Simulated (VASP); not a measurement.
# LiMnP2H2O8 (P2_12_12) in VASP: electric field gradients with PBEsol+U

Aim: the electric field gradients of LiMnP2H2O8 with PBEsol+U.

Program: VASP 6.6.1. These are calculated values, not measurements. Logs are shortened: lines on timing, memory, paths and dates and some standing lists are left out, and cuts for length are marked.

### 1 The cell of the first run

The structure is orthorhombic, space group P2_12_12 (No. 18). The conventional cell has a = 7.005 Å, b = 8.046 Å, c = 5.281 Å, α = 90.00°, β = 90.00°, γ = 90.00°. Mn (site symmetry 2) has 6 O at 1.92 to 2.31 Å within 2.5 Å. Within 2.2 Å of P (site symmetry 1) lie 4 O at 1.54 to 1.58 Å and 1 H at 2.16 Å. O (site symmetry 1) has 1 P at 1.55 Å and 1 Mn at 1.95 Å within 2.1 Å. Within 2.1 Å of O (site symmetry 1) lie 1 P at 1.54 Å and 1 Mn at 1.92 Å. O (site symmetry 1) has 1 H at 1.49 Å and 1 P at 1.54 Å within 2.0 Å. O (site symmetry 1) has 1 H at 1.05 Å within 1.4 Å. Li (site symmetry 2) has 6 O at 2.02 to 2.71 Å and 2 H at 2.60 Å within 2.8 Å. H (site symmetry 1) has 1 O at 1.05 Å within 1.4 Å.

### 2 Electric field gradients, PBEsol+U, collinear spin, ferromagnetic start

File INCAR:

```
SYSTEM = LiMnP2H2O8
  ALGO = Normal
  EDIFF = 1E-8
  ENCUT = 520
  GGA = PS
  ISIF = 2
  ISMEAR = -1
  ISPIN = 2
  KPAR = 4
  LASPH = .TRUE.
  LCHARG = .FALSE.
  LDAU = .TRUE.
  LDAUJ = 0 0 0 0 0
  LDAUL = 2 -1 -1 -1 -1
  LDAUPRINT = 1
  LDAUTYPE = 2
  LDAUU = 3.9 0 0 0 0
  LEFG = .TRUE.
  LMAXMIX = 4
  LORBIT = 11
  LREAL = Auto
  LWAVE = .FALSE.
  MAGMOM = 4 4 0 0 0 0 0 0 0 0 0 0 0 0 0 0 0 0 0 0 0 0 0 0 0 0 0 0
  NBANDS = 100
  NELM = 150
  PREC = Accurate
  SIGMA = 0.02
```

File KPOINTS:

```
k-points
0
G
  4 3 5
  0 0 0
```

File POSCAR:

```
LiMnP2H2O8
1.0
    7.0052370028      0.0000000000      0.0000000000
    0.0000000000      8.0458950029      0.0000000000
    0.0000000000      0.0000000000      5.2810255037
Mn P O Li H
2 4 16 2 4
Direct
    0.5000000000      0.5000000000      0.7310380471
    0.0000000000      0.0000000000      0.2689619529
    0.2105414072      0.1489238513      0.7725686251
    0.7894585928      0.8510761487      0.7725686251
    0.2894585928      0.6489238513      0.2274313749
    0.7105414072      0.3510761487      0.2274313749
    0.6952199736      0.4512666451      0.4772654253
    0.3047800264      0.5487333549      0.4772654253
    0.8047800264      0.9512666451      0.5227345747
    0.1952199736      0.0487333549      0.5227345747
    0.1876034512      0.0409643050      0.0111535015
    0.8123965488      0.9590356950      0.0111535015
    0.6876034512      0.4590356950      0.9888464985
    0.3123965488      0.5409643050      0.9888464985
    0.4120401688      0.2250976164      0.7786272573
    0.5879598312      0.7749023836      0.7786272573
    0.0879598312      0.7250976164      0.2213727427
    0.9120401688      0.2749023836      0.2213727427
    0.0495743383      0.2866743147      0.7773735006
    0.9504256617      0.7133256853      0.7773735006
    0.5495743383      0.2133256853      0.2226264994
    0.4504256617      0.7866743147      0.2226264994
    0.5000000000      0.0000000000      0.4141135248
    0.0000000000      0.5000000000      0.5858864752
    0.9886375874      0.2901323790      0.9598281425
    0.0113624126      0.7098676210      0.9598281425
    0.4886375874      0.2098676210      0.0401718575
    0.5113624126      0.7901323790      0.0401718575
```

Potentials or basis: VASP PAW PBE potentials, release 64 (Mn_pv, P, O, Li_sv, H).

On the command line:

```
> cat potpaw_PBE.64/Mn_pv/POTCAR potpaw_PBE.64/P/POTCAR potpaw_PBE.64/O/POTCAR potpaw_PBE.64/Li_sv/POTCAR potpaw_PBE.64/H/POTCAR > POTCAR
> mpirun -np 4 vasp_std > vasp.out
```

OUTCAR:

```text
SYSTEM = LiMnP2H2O8
   EDIFF = 1E-8
   ENCUT = 520
   GGA = PS
   ISIF = 2
   ISMEAR = -1
   ISPIN = 2
   LASPH = .TRUE.
   LORBIT = 11
   LREAL = Auto
   NELM = 150
   PREC = Accurate

 ion  position               nearest neighbor table
   1  0.500  0.500  0.731-  13 1.92  14 1.92   7 1.95   8 1.95  15 2.31  16 2.31
   2  0.000  0.000  0.269-  11 1.92  12 1.92   9 1.95  10 1.95  17 2.31  18 2.31
   3  0.211  0.149  0.773-  11 1.54  15 1.54  10 1.55  19 1.58
   4  0.789  0.851  0.773-  12 1.54  16 1.54   9 1.55  20 1.58
   5  0.289  0.649  0.227-  14 1.54  17 1.54   8 1.55  22 1.58
   6  0.711  0.351  0.227-  13 1.54  18 1.54   7 1.55  21 1.58
   7  0.695  0.451  0.477-   6 1.55   1 1.95  24 2.25
   8  0.305  0.549  0.477-   5 1.55   1 1.95  24 2.25
   9  0.805  0.951  0.523-   4 1.55   2 1.95  23 2.25
  10  0.195  0.049  0.523-   3 1.55   2 1.95  23 2.25
  11  0.188  0.041  0.011-   3 1.54   2 1.92
  12  0.812  0.959  0.011-   4 1.54   2 1.92
  13  0.688  0.459  0.989-   6 1.54   1 1.92
  14  0.312  0.541  0.989-   5 1.54   1 1.92
  15  0.412  0.225  0.779-   3 1.54   1 2.31
  16  0.588  0.775  0.779-   4 1.54   1 2.31
  17  0.088  0.725  0.221-   5 1.54   2 2.31
  18  0.912  0.275  0.221-   6 1.54   2 2.31
  19  0.050  0.287  0.777-  25 1.05   3 1.58  24 2.02
  20  0.950  0.713  0.777-  26 1.05   4 1.58  24 2.02
  21  0.550  0.213  0.223-  27 1.05   6 1.58  23 2.02
  22  0.450  0.787  0.223-  28 1.05   5 1.58  23 2.02
  23  0.500  0.000  0.414-  21 2.02  22 2.02   9 2.25  10 2.25
  24  0.000  0.500  0.586-  19 2.02  20 2.02   7 2.25   8 2.25
  25  0.989  0.290  0.960-  19 1.05
  26  0.011  0.710  0.960-  20 1.05
  27  0.489  0.210  0.040-  21 1.05
  28  0.511  0.790  0.040-  22 1.05

  LATTYP: Found a simple orthorhombic cell.
 ALAT       =     5.2810255037
 B/A-ratio  =     1.3264917956
 C/A-ratio  =     1.5235478407

  Lattice vectors:

 A1 = (   0.0000000000,   0.0000000000,   5.2810255037)
 A2 = (   7.0052370028,   0.0000000000,   0.0000000000)
 A3 = (   0.0000000000,   8.0458950029,   0.0000000000)

Analysis of symmetry for initial positions (statically):
=====================================================================
 Subroutine PRICEL returns:
 Original cell was already a primitive cell.

 Routine SETGRP: Setting up the symmetry group for a
 simple orthorhombic supercell.

 Subroutine GETGRP returns: Found  4 space group operations
 (whereof  2 operations were pure point group operations)
 out of a pool of  8 trial point group operations.

The static configuration has the point symmetry C_2 .
 The point group associated with its full space group is D_2 .

Analysis of symmetry for dynamics (positions and initial velocities):
=====================================================================
 Subroutine PRICEL returns:
 Original cell was already a primitive cell.

 Routine SETGRP: Setting up the symmetry group for a
 simple orthorhombic supercell.

 Subroutine GETGRP returns: Found  4 space group operations
 (whereof  2 operations were pure point group operations)
 out of a pool of  8 trial point group operations.

The dynamic configuration has the point symmetry C_2 .
 The point group associated with its full space group is D_2 .

Analysis of structural, dynamic, and magnetic symmetry:
=====================================================================
 Subroutine PRICEL returns:
 Original cell was already a primitive cell.

 Routine SETGRP: Setting up the symmetry group for a
 simple orthorhombic supercell.

 Subroutine GETGRP returns: Found  4 space group operations
 (whereof  2 operations were pure point group operations)
 out of a pool of  8 trial point group operations.

The overall configuration has the point symmetry C_2 .
 The point group associated with its full space group is D_2 .

 Subroutine INISYM returns: Found  4 space group operations
[... 250 lines left out ...]
 number of electron     151.9999947 magnetization       7.9999996

 Free energy of the ion-electron system (eV)
  ---------------------------------------------------
  ext. energy  EPLUGINS =         0.00000000
  ---------------------------------------------------
  free energy    TOTEN  =      -193.93040521 eV

  energy without entropy =     -193.93040521  energy(sigma->0) =     -193.93040521

 E-fermi :   1.8673     XC(G=0):  -9.7207

 val. band max:        1.3977406954   @ k =   0.0000   0.0000   0.0000
 cond. band min:       2.7946932065   @ k =   0.0000   0.0000   0.4000
 fundamental gap:      1.3969525111
 Fermi energy:         1.8673166381

 spin component 1

 k-point     1 :       0.0000    0.0000    0.0000
  band No.  band energies     occupation
      1     -48.6327      1.00000
      2     -48.6327      1.00000
      3     -48.5987      1.00000
      4     -48.5987      1.00000
      5     -48.2513      1.00000
      6     -48.2513      1.00000
[... 1627 lines left out ...]
     87       9.8908      0.00000
     88       9.8908      0.00000
 Fermi energy:         1.8673166381

 spin component 2

 k-point     1 :       0.0000    0.0000    0.0000
  band No.  band energies     occupation
      1     -44.6122      1.00000
      2     -44.6122      1.00000
      3     -44.5909      1.00000
      4     -44.5909      1.00000
      5     -43.6222      1.00000
      6     -43.6222      1.00000
[... 1627 lines left out ...]
     87       9.9950      0.00000
     88       9.9950      0.00000
 [bands above 88 left out]

------------------------ aborting loop because EDIFF is reached ----------------------------------------

  FORCE on cell =-STRESS in cart. coord.  units (eV):
  Direction    XX          YY          ZZ          XY          YZ          ZX
  --------------------------------------------------------------------------------------
  -------------------------------------------------------------------------------------
  Total       -3.2247227     -4.4808154     -6.3941804      0.0000000      0.0000000      0.0000000
  in kB      -17.3575130    -24.1186044    -34.4175545      0.0000000      0.0000000      0.0000000
  external PRESSURE =     -25.2978907 kB  Pullay stress =       0.0000000 kB

 VOLUME and BASIS-vectors are now :
 -----------------------------------------------------------------------------
  energy-cutoff  :      520.00
  volume of cell :      297.66
      direct lattice vectors                 reciprocal lattice vectors
     7.005237003  0.000000000  0.000000000     0.142750345  0.000000000  0.000000000
     0.000000000  8.045895003  0.000000000     0.000000000  0.124286981  0.000000000
     0.000000000  0.000000000  5.281025504     0.000000000  0.000000000  0.189357162

 POSITION                                       TOTAL-FORCE (eV/Angst)
 -----------------------------------------------------------------------------------
      3.50262      4.02295      3.86063         0.000000     -0.000000     -0.004681
      0.00000      0.00000      1.42039         0.000000     -0.000000      0.004681
      1.47489      1.19823      4.07995        -0.021704     -0.015770     -0.038793
      5.53034      6.84767      4.07995         0.021704      0.015770     -0.038793
      2.02773      5.22117      1.20107         0.021704     -0.015770      0.038793
      4.97751      2.82472      1.20107        -0.021704      0.015770      0.038793
[... 20 lines left out ...]
      3.42302      1.68857      0.21215        -0.044001     -0.017834     -0.070104
      3.58221      6.35732      0.21215         0.044001      0.017834     -0.070104
 -----------------------------------------------------------------------------------
    total drift:                               -0.000000      0.000000      0.000000

  FREE ENERGIE OF THE ION-ELECTRON SYSTEM (eV)
  ---------------------------------------------------
  free  energy   TOTEN  =      -193.9304052114 eV

  energy  without entropy=     -193.9304052114  energy(sigma->0) =     -193.93040521

 Electric field gradients (V/A^2)
---------------------------------------------------------------------
 ion       V_xx      V_yy      V_zz      V_xy      V_xz      V_yz
---------------------------------------------------------------------
   1       7.156    -5.188    -1.968    -6.269     0.000    -0.000
   2       7.156    -5.188    -1.968     6.269     0.000    -0.000
   3      -5.793    11.589    -5.795   -16.417     3.218    -2.652
   4      -5.793    11.589    -5.795   -16.417    -3.218     2.652
   5      -5.793    11.589    -5.795    16.417     3.218     2.652
   6      -5.793    11.589    -5.795    16.417    -3.218    -2.652
[... 20 lines left out ...]
  27      -3.849    -8.123    11.972     2.543    10.245     0.780
  28      -3.849    -8.123    11.972     2.543   -10.245    -0.780
---------------------------------------------------------------------

 Electric field gradients after diagonalization (V/A^2)
 (convention: |V_zz| > |V_xx| > |V_yy|)
----------------------------------------------------------------------
 ion       V_xx      V_yy      V_zz     asymmetry (V_yy - V_xx)/ V_zz
----------------------------------------------------------------------
   1      -7.813    -1.968     9.781       0.598
   2      -7.813    -1.968     9.781       0.598
   3     -15.877    -6.152    22.029       0.441
   4     -15.877    -6.152    22.029       0.441
   5     -15.877    -6.152    22.029       0.441
   6     -15.877    -6.152    22.029       0.441
[... 20 lines left out ...]
  27     -10.528    -6.610    17.138       0.229
  28     -10.528    -6.610    17.138       0.229
----------------------------------------------------------------------

           NMR quadrupolar parameters

 Cq : quadrupolar parameter    Cq=e*Q*V_zz/h
 eta: asymmetry parameters     (V_yy - V_xx)/ V_zz
 Q  : nuclear electric quadrupole moment in mb (millibarn)
----------------------------------------------------------------------
 ion       Cq(MHz)       eta       Q (mb)
----------------------------------------------------------------------
   1       0.024       0.598       1.000
   2       0.024       0.598       1.000
   3       0.053       0.441       1.000
   4       0.053       0.441       1.000
   5       0.053       0.441       1.000
   6       0.053       0.441       1.000
[... 20 lines left out ...]
  27       0.041       0.229       1.000
  28       0.041       0.229       1.000
----------------------------------------------------------------------

 total charge

# of ion       s       p       d       tot
------------------------------------------
    1        0.269   6.301   4.755  11.325
    2        0.269   6.301   4.755  11.325
    3        0.912   1.504   0.000   2.416
    4        0.912   1.504   0.000   2.416
    5        0.912   1.504   0.000   2.416
    6        0.912   1.504   0.000   2.416
[... 20 lines left out ...]
   27        0.504   0.108   0.000   0.612
   28        0.504   0.108   0.000   0.612
--------------------------------------------------
tot         35.159  76.595   9.509 121.263

 magnetization (x)

# of ion       s       p       d       tot
------------------------------------------
    1        0.028   0.027   3.827   3.882
    2        0.028   0.027   3.827   3.882
    3        0.003   0.006   0.000   0.009
    4        0.003   0.006   0.000   0.009
    5        0.003   0.006   0.000   0.009
    6        0.003   0.006   0.000   0.009
[... 20 lines left out ...]
   27        0.000   0.000   0.000   0.000
   28        0.000   0.000   0.000   0.000
--------------------------------------------------
tot          0.084  -0.016   7.653   7.721
```

Run time: 11 min. Hardware: 4 MPI ranks of Intel Xeon Platinum 8488C (Sapphire Rapids), shared host; peak memory 0.9 GiB.

Results:

- Free energy: -193.9304 eV
- Largest force: 0.104 eV/Å
- Band gap on the k mesh: 1.40 eV (least direct gap 1.55 eV)
- Net moment: 8.00 μB per cell
- Site moments: Mn +3.88; P +0.01; O -0.01, -0.02, +0.01, +0.00 (each value once); Li +0.00; H +0.00 μB
- Largest electric field gradient by atom: Mn +9.8; P +22.0; O +97.7, +101.9, +81.0, +101.7 (each value once); Li +1.1; H +17.1 V/Å²
- Valence electrons inside the program's atomic spheres: Mn 11.32; P 2.42; O 5.14, 5.13, 5.20 (each value once); Li 2.04; H 0.61

Forces on the atoms (eV/Å):
```
Mn   0.000  0.000 -0.005
Mn   0.000  0.000  0.005
P   -0.022 -0.016 -0.039
P    0.022  0.016 -0.039
P    0.022 -0.016  0.039
P   -0.022  0.016  0.039
O    0.005 -0.002 -0.010
O   -0.005  0.002 -0.010
O   -0.005 -0.002  0.010
O    0.005  0.002  0.010
O    0.009  0.008 -0.012
O   -0.009 -0.008 -0.012
O    0.009 -0.008  0.012
O   -0.009  0.008  0.012
O    0.064  0.080  0.016
O   -0.064 -0.080  0.016
O   -0.064  0.080 -0.016
O    0.064 -0.080 -0.016
O    0.037 -0.015 -0.032
O   -0.037  0.015 -0.032
O    0.037  0.015  0.032
O   -0.037 -0.015  0.032
Li   0.000  0.000 -0.002
Li   0.000  0.000  0.002
H   -0.044  0.018  0.070
H    0.044 -0.018  0.070
H   -0.044 -0.018 -0.070
H    0.044  0.018 -0.070
```

Electric field gradients, principal values (V/Å²):
| atom | least | middle | greatest (by size) |
| --- | --- | --- | --- |
| 1 Mn | -1.968 | -7.813 | 9.781 |
| 2 Mn | -1.968 | -7.813 | 9.781 |
| 3 P | -6.152 | -15.877 | 22.029 |
| 4 P | -6.152 | -15.877 | 22.029 |
| 5 P | -6.152 | -15.877 | 22.029 |
| 6 P | -6.152 | -15.877 | 22.029 |
| 7 O | -24.431 | -73.260 | 97.691 |
| 8 O | -24.431 | -73.260 | 97.691 |
| 9 O | -24.431 | -73.260 | 97.691 |
| 10 O | -24.431 | -73.260 | 97.691 |
| 11 O | -30.936 | -70.972 | 101.908 |
| 12 O | -30.936 | -70.972 | 101.908 |
| 13 O | -30.936 | -70.972 | 101.908 |
| 14 O | -30.936 | -70.972 | 101.908 |
| 15 O | -27.067 | -53.929 | 80.996 |
| 16 O | -27.067 | -53.929 | 80.996 |
| 17 O | -27.067 | -53.929 | 80.996 |
| 18 O | -27.067 | -53.929 | 80.996 |
| 19 O | -1.682 | -99.994 | 101.676 |
| 20 O | -1.682 | -99.994 | 101.676 |
| 21 O | -1.682 | -99.994 | 101.676 |
| 22 O | -1.682 | -99.994 | 101.676 |
| 23 Li | -0.349 | -0.779 | 1.128 |
| 24 Li | -0.349 | -0.779 | 1.128 |
| 25 H | -6.610 | -10.528 | 17.138 |
| 26 H | -6.610 | -10.528 | 17.138 |
| 27 H | -6.610 | -10.528 | 17.138 |
| 28 H | -6.610 | -10.528 | 17.138 |

Eigenvalues of the final occupation matrices:
```tsv
site	spin	trace	eigenvalues
site 1 d	1	4.31	0.45 0.96 0.96 0.96 0.97
site 1 d	2	0.47	0.04 0.04 0.07 0.10 0.23
site 2 d	1	4.31	0.45 0.96 0.96 0.96 0.97
site 2 d	2	0.47	0.04 0.04 0.07 0.10 0.23
```

Caveat: the cutoff is under 1.25 times the usual one of these potentials, so pressure, stress and relaxed cells hold a basis-set (Pulay) error; without QUAD_EFG the Cq values of the log hold for a quadrupole moment of 1 mb, not for the nuclei; the PAW data sets were made with another functional, which shifts forces and pressure a little; the run started ferromagnetic, and an antiferromagnetic order may lie lower in energy. The state reached can hang on the start; a lower one may exist.
